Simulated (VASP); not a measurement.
**Lattice of Li2O across functionals and dispersion corrections**

Aim: relax Li2O at several levels and hold each cell against experiment. The levels: PBE, LDA, r2SCAN and PBE + D3(BJ). LASPH is on for some levels and off for others; the table marks which. The start is a cell from a database of measured crystal structures.

Main program and level: VASP 6.6.1; PBE; plane waves and PAW (Li_sv, O), in the first sound run; inputs show where later runs differ.

Most raw output is cut from this account.

### Step 1. Starting point

Before any relaxation, the start is as follows. It takes space group Fm-3m (No. 225, cubic). Conventional cell: a = 4.620 Å, b = 4.620 Å, c = 4.620 Å, α = 90.00°, β = 90.00°, γ = 90.00°. Li has 4 O at 2.00 Å nearest. Nearest to O lie 8 Li at 2.00 Å. Farther neighbours and most contacts between anions are not listed.

### Step 2. Relaxation with PBE

The start need not lie at this functional's minimum. ISIF = 3 frees volume, shape and positions, and EDIFFG sets the threshold on forces and stress at which the search stops. PBE, the usual starting point, adds the gradient of the density.

INCAR

```
SYSTEM = Li2O
PREC = Accurate
ENCUT = 700
EDIFF = 1E-06
NELM = 100
ISMEAR = -1
SIGMA = 0.05
LREAL = .FALSE.
ALGO = Normal
GGA = PE
NBANDS = 12
LORBIT = 11
LWAVE = .FALSE.
LCHARG = .FALSE.
KPAR = 2
IBRION = 2
NSW = 60
ISIF = 3
EDIFFG = -0.01
```

POSCAR

```
Li2O
1.0
    0.0000000000      2.3100000000      2.3100000000
    2.3100000000      0.0000000000      2.3100000000
    2.3100000000      2.3100000000      0.0000000000
Li O
2 1
Direct
    0.2500000000      0.2500000000      0.2500000000
    0.7500000000      0.7500000000      0.7500000000
    0.0000000000      0.0000000000      0.0000000000
```

KPOINTS

```
Automatic mesh
0
Gamma
8 8 8
0 0 0
```

PAW data sets: Li_sv and O (PBE family, release 64).

On the command line:

```bash
$ mpirun -np 2 vasp_std
```

Run time: 4.4 s. Hardware: 2 MPI ranks of Intel Xeon Platinum 8488C (Sapphire Rapids), shared host; peak memory 0.28 GiB; 6.2 s of CPU time.

The gap is read on the k-mesh alone, so it is an upper bound where the band edges lie off the mesh. The run keeps the 48 symmetry operations of its start, so it cannot find a distortion of lower symmetry.

Little changed from the start: no atom moved by 0.005 Å and no cell edge by 0.1 %.

This step gave:

```yaml
electrons: 12
bands: 12
irreducible_k_points: 29
symmetry_operations: 48
free_energy_toten: -14.36 eV
fermi_energy: 2.437 eV
pressure: -0.1652 GPa
metallic: no
valence_top_at_k: 0, 0, 0
conduction_bottom_at_k: 0.5, 0.5, 0
least_direct_gap_at_k: 0, 0, 0
scf_cycles_over_all_ionic_steps: 13
gap_on_the_k_mesh: 4.977 eV
least_direct_gap_on_the_k_mesh: 5.271 eV
```

It ends with forces that vanish by symmetry and a pressure of -0.17 GPa. The volume lies +0.0 % from that of the database's start. The conventional cell has a = 4.620 Å.

### Step 3. Relaxation with LDA

This step: LDA; plane waves and PAW (Li_sv, O) (VASP 6.6.1).

LDA, the lowest rung, knows the local density alone.

Edit INCAR of step 2 so:

```diff
@@ -9,3 +9,3 @@
 ALGO = Normal
-GGA = PE
+GGA = CA
 NBANDS = 12
```

POSCAR is that of step 2.

KPOINTS is that of step 2.

On the command line:

```bash
$ mpirun -np 2 vasp_std
```

Run time: 7 s. Hardware: 2 MPI ranks; peak memory 0.26 GiB; 12 s of CPU time.

The PAW data sets were made with PBE, though LDA sets exist; this is a small mismatch.

The steps of the relaxation:

```csv
step,energy less that of the first step (eV),largest force (eV/Å),pressure (GPa),volume (Å³)
1,0.0000,0.0000,-6.59,24.65
2,-0.0354,0.0000,-2.79,23.47
3,-0.0417,0.0000,-0.20,22.80
```

```
conventional cell, symmetrised  before  after  change
                         a (Å)   4.620  4.501  -2.6 %
                         b (Å)   4.620  4.501  -2.6 %
                         c (Å)   4.620  4.501  -2.6 %
              volume (Å³/atom)    8.22   7.60  -7.5 %
```

Final coordinates:

```
Li O
1.0
     0.00000    2.25068    2.25068
     2.25068    0.00000    2.25068
     2.25068    2.25068    0.00000
Li O
2 1
Direct
  0.25000 0.25000 0.25000
  0.75000 0.75000 0.75000
  0.00000 0.00000 0.00000
```

This step gave:

| Item | Value |
| --- | --- |
| free energy (TOTEN) | -15.77 eV |
| Fermi energy | 2.500 eV |
| pressure | -0.2037 GPa |
| SCF cycles over all ionic steps | 28 |
| gap on the k-mesh | 4.936 eV |
| least direct gap on the k-mesh | 5.850 eV |

It ends at 7.601 Å³/atom, -7.5 % from the start, with -0.20 GPa left. The conventional cell has a = 4.501 Å.

### Step 4. Relaxation with r2SCAN

This step: r2SCAN; plane waves and PAW (Li_sv, O) (VASP 6.6.1).

r2SCAN adds the kinetic-energy density, costs more than a GGA and is run with LASPH.

Edit INCAR of step 3 so:

```diff
@@ -9,3 +9,4 @@
 ALGO = Normal
-GGA = CA
+METAGGA = R2SCAN
+LASPH = .TRUE.
 NBANDS = 12
```

POSCAR is that of step 3.

KPOINTS is that of step 3.

On the command line:

```bash
$ mpirun -np 2 vasp_std
```

Wall time 40 s (2 MPI ranks); peak memory 0.29 GiB; 77 s of CPU time.

The PAW data sets were made with PBE, which is usual practice but a small mismatch for other functionals.

Relaxation path:

```csv
step,energy less that of the first step (eV),largest force (eV/Å),pressure (GPa),volume (Å³)
1,0.0000,0.0000,-3.08,24.65
2,-0.0064,0.0000,-0.97,24.09
3,-0.0068,0.0000,0.03,23.85
```

```csv
"conventional cell, symmetrised",before,after,change
a (Å),4.620,4.569,-1.1 %
b (Å),4.620,4.569,-1.1 %
c (Å),4.620,4.569,-1.1 %
volume (Å³/atom),8.22,7.95,-3.3 %
```

The relaxed structure:

```cif
data_structure
_symmetry_space_group_name_H-M 'P 1'
_symmetry_Int_Tables_number 1
_cell_length_a 3.2308
_cell_length_b 3.2308
_cell_length_c 3.2308
_cell_angle_alpha 60.000
_cell_angle_beta 60.000
_cell_angle_gamma 60.000
_cell_volume 23.85
loop_
_atom_site_label
_atom_site_type_symbol
_atom_site_fract_x
_atom_site_fract_y
_atom_site_fract_z
_atom_site_occupancy
Li1 Li 0.25000 0.25000 0.25000 1
Li2 Li 0.75000 0.75000 0.75000 1
O3 O 0.00000 0.00000 0.00000 1
```

It ends at 7.949 Å³/atom, -3.3 % from the start, with 0.03 GPa left. The conventional cell has a = 4.569 Å.

### Step 5. Relaxation with PBE + D3(BJ)

This step: PBE with D3(BJ); plane waves and PAW (Li_sv, O) (VASP 6.6.1).

A dispersion term adds the long-range attraction that semilocal functionals lack. D3 with Becke-Johnson damping keeps a finite attraction at short range.

Edit INCAR of step 4 so:

```diff
@@ -9,4 +9,4 @@
 ALGO = Normal
-METAGGA = R2SCAN
-LASPH = .TRUE.
+GGA = PE
+IVDW = 12
 NBANDS = 12
```

POSCAR is that of step 4.

KPOINTS is that of step 4.

On the command line:

```bash
$ mpirun -np 2 vasp_std
```

The job ended after 9.6 s (2 MPI ranks; peak memory 0.31 GiB; 15 s of CPU time).

Step by step:

| step | energy less that of the first step (eV) | largest force (eV/Å) | pressure (GPa) | volume (Å³) |
| --- | --- | --- | --- | --- |
| 1 | 0.0000 | 0.0000 | -5.46 | 24.65 |
| 2 | -0.0240 | 0.0000 | -2.24 | 23.67 |
| 3 | -0.0282 | 0.0000 | -0.15 | 23.12 |

```
conventional cell, symmetrised  before  after  change
                         a (Å)   4.620  4.522  -2.1 %
                         b (Å)   4.620  4.522  -2.1 %
                         c (Å)   4.620  4.522  -2.1 %
              volume (Å³/atom)    8.22   7.71  -6.2 %
```

The relaxed structure:

```cif
data_structure
_symmetry_space_group_name_H-M 'P 1'
_symmetry_Int_Tables_number 1
_cell_length_a 3.1975
_cell_length_b 3.1975
_cell_length_c 3.1975
_cell_angle_alpha 60.000
_cell_angle_beta 60.000
_cell_angle_gamma 60.000
_cell_volume 23.12
loop_
_atom_site_label
_atom_site_type_symbol
_atom_site_fract_x
_atom_site_fract_y
_atom_site_fract_z
_atom_site_occupancy
Li1 Li 0.25000 0.25000 0.25000 1
Li2 Li 0.75000 0.75000 0.75000 1
O3 O 0.00000 0.00000 0.00000 1
```

It ends at 7.705 Å³/atom, -6.2 % from the start, with -0.15 GPa left. The conventional cell has a = 4.522 Å. Against plain PBE, the dispersion term moves a by -2.1 %.

### Step 6. The cells as a table

This step: relaxed cells at several levels; plane waves and PAW (VASP 6.6.1).

This step runs nothing: it gathers the runs above.

Lengths are those of the conventional cell; cost is the wall time of each run, as given at its step, times its ranks, without the set-up around it; LASPH differs between rows, which moves results and costs too. Results by level, by row:

```
       level  volume (Å³/atom)  change from the start (%)  a (Å)  cost (core minutes)  LASPH
         PBE              8.22                          0   4.62                0.147    off
         LDA               7.6                       -7.5  4.501                0.233    off
      r2SCAN              7.95                       -3.3  4.569                 1.33     on
PBE + D3(BJ)              7.71                       -6.2  4.522                 0.32    off
```

### Step 7. Summary of results

```
volume, PBE          : 8.218 Å³/atom
volume, LDA          : 7.601 Å³/atom
volume, r2SCAN       : 7.949 Å³/atom
volume, PBE + D3(BJ) : 7.705 Å³/atom
```

**Reading.** For Li2O the levels give volumes between 7.601 Å³/atom (LDA) and 8.218 Å³/atom (PBE), a spread of 8.1 %, while the cost of the finished runs spans a factor of 9.1. Against the volume of the start, a cell from experiment, PBE comes nearest (under 0.05 %) and LDA lies farthest (-7.5 %); thermal expansion is in that cell alone. Within 2 % of it: PBE. The costs hold the number of ionic steps as well as the price of the functional. Adding D3(BJ) to PBE changes the volume by -6.2 % (a by -2.1 %). Within 0.02 Å all end in space group Fm-3m; the runs can't lower the symmetry of the start. LASPH is on for some levels and off for others, so differences between them are not the functional's alone. Each is a single relaxation on the plane waves of the start cell, so larger changes of volume carry a basis-set error that was not tested here. Zero-point and thermal expansion are not included.

[Lines on the potential files, build, host, timing and source positions are cut from VASP's logs without a mark.]

[Logs are printed without paths, hosts, clocks, repeated set-up lines and the standing remarks that a program may print on its own settings, such as how far it seeks lower states.]

[Hosts, paths, dates, database ids (printed as entryN), source tags and the programs' standing remarks are cut or masked in the printed files.]

[A measured line is paired with the nearest computed mode of its activity, which favours agreement.]

[In band tables of VASP the shares of atoms and orbitals are scaled to a sum of 1 inside the atoms' spheres.]
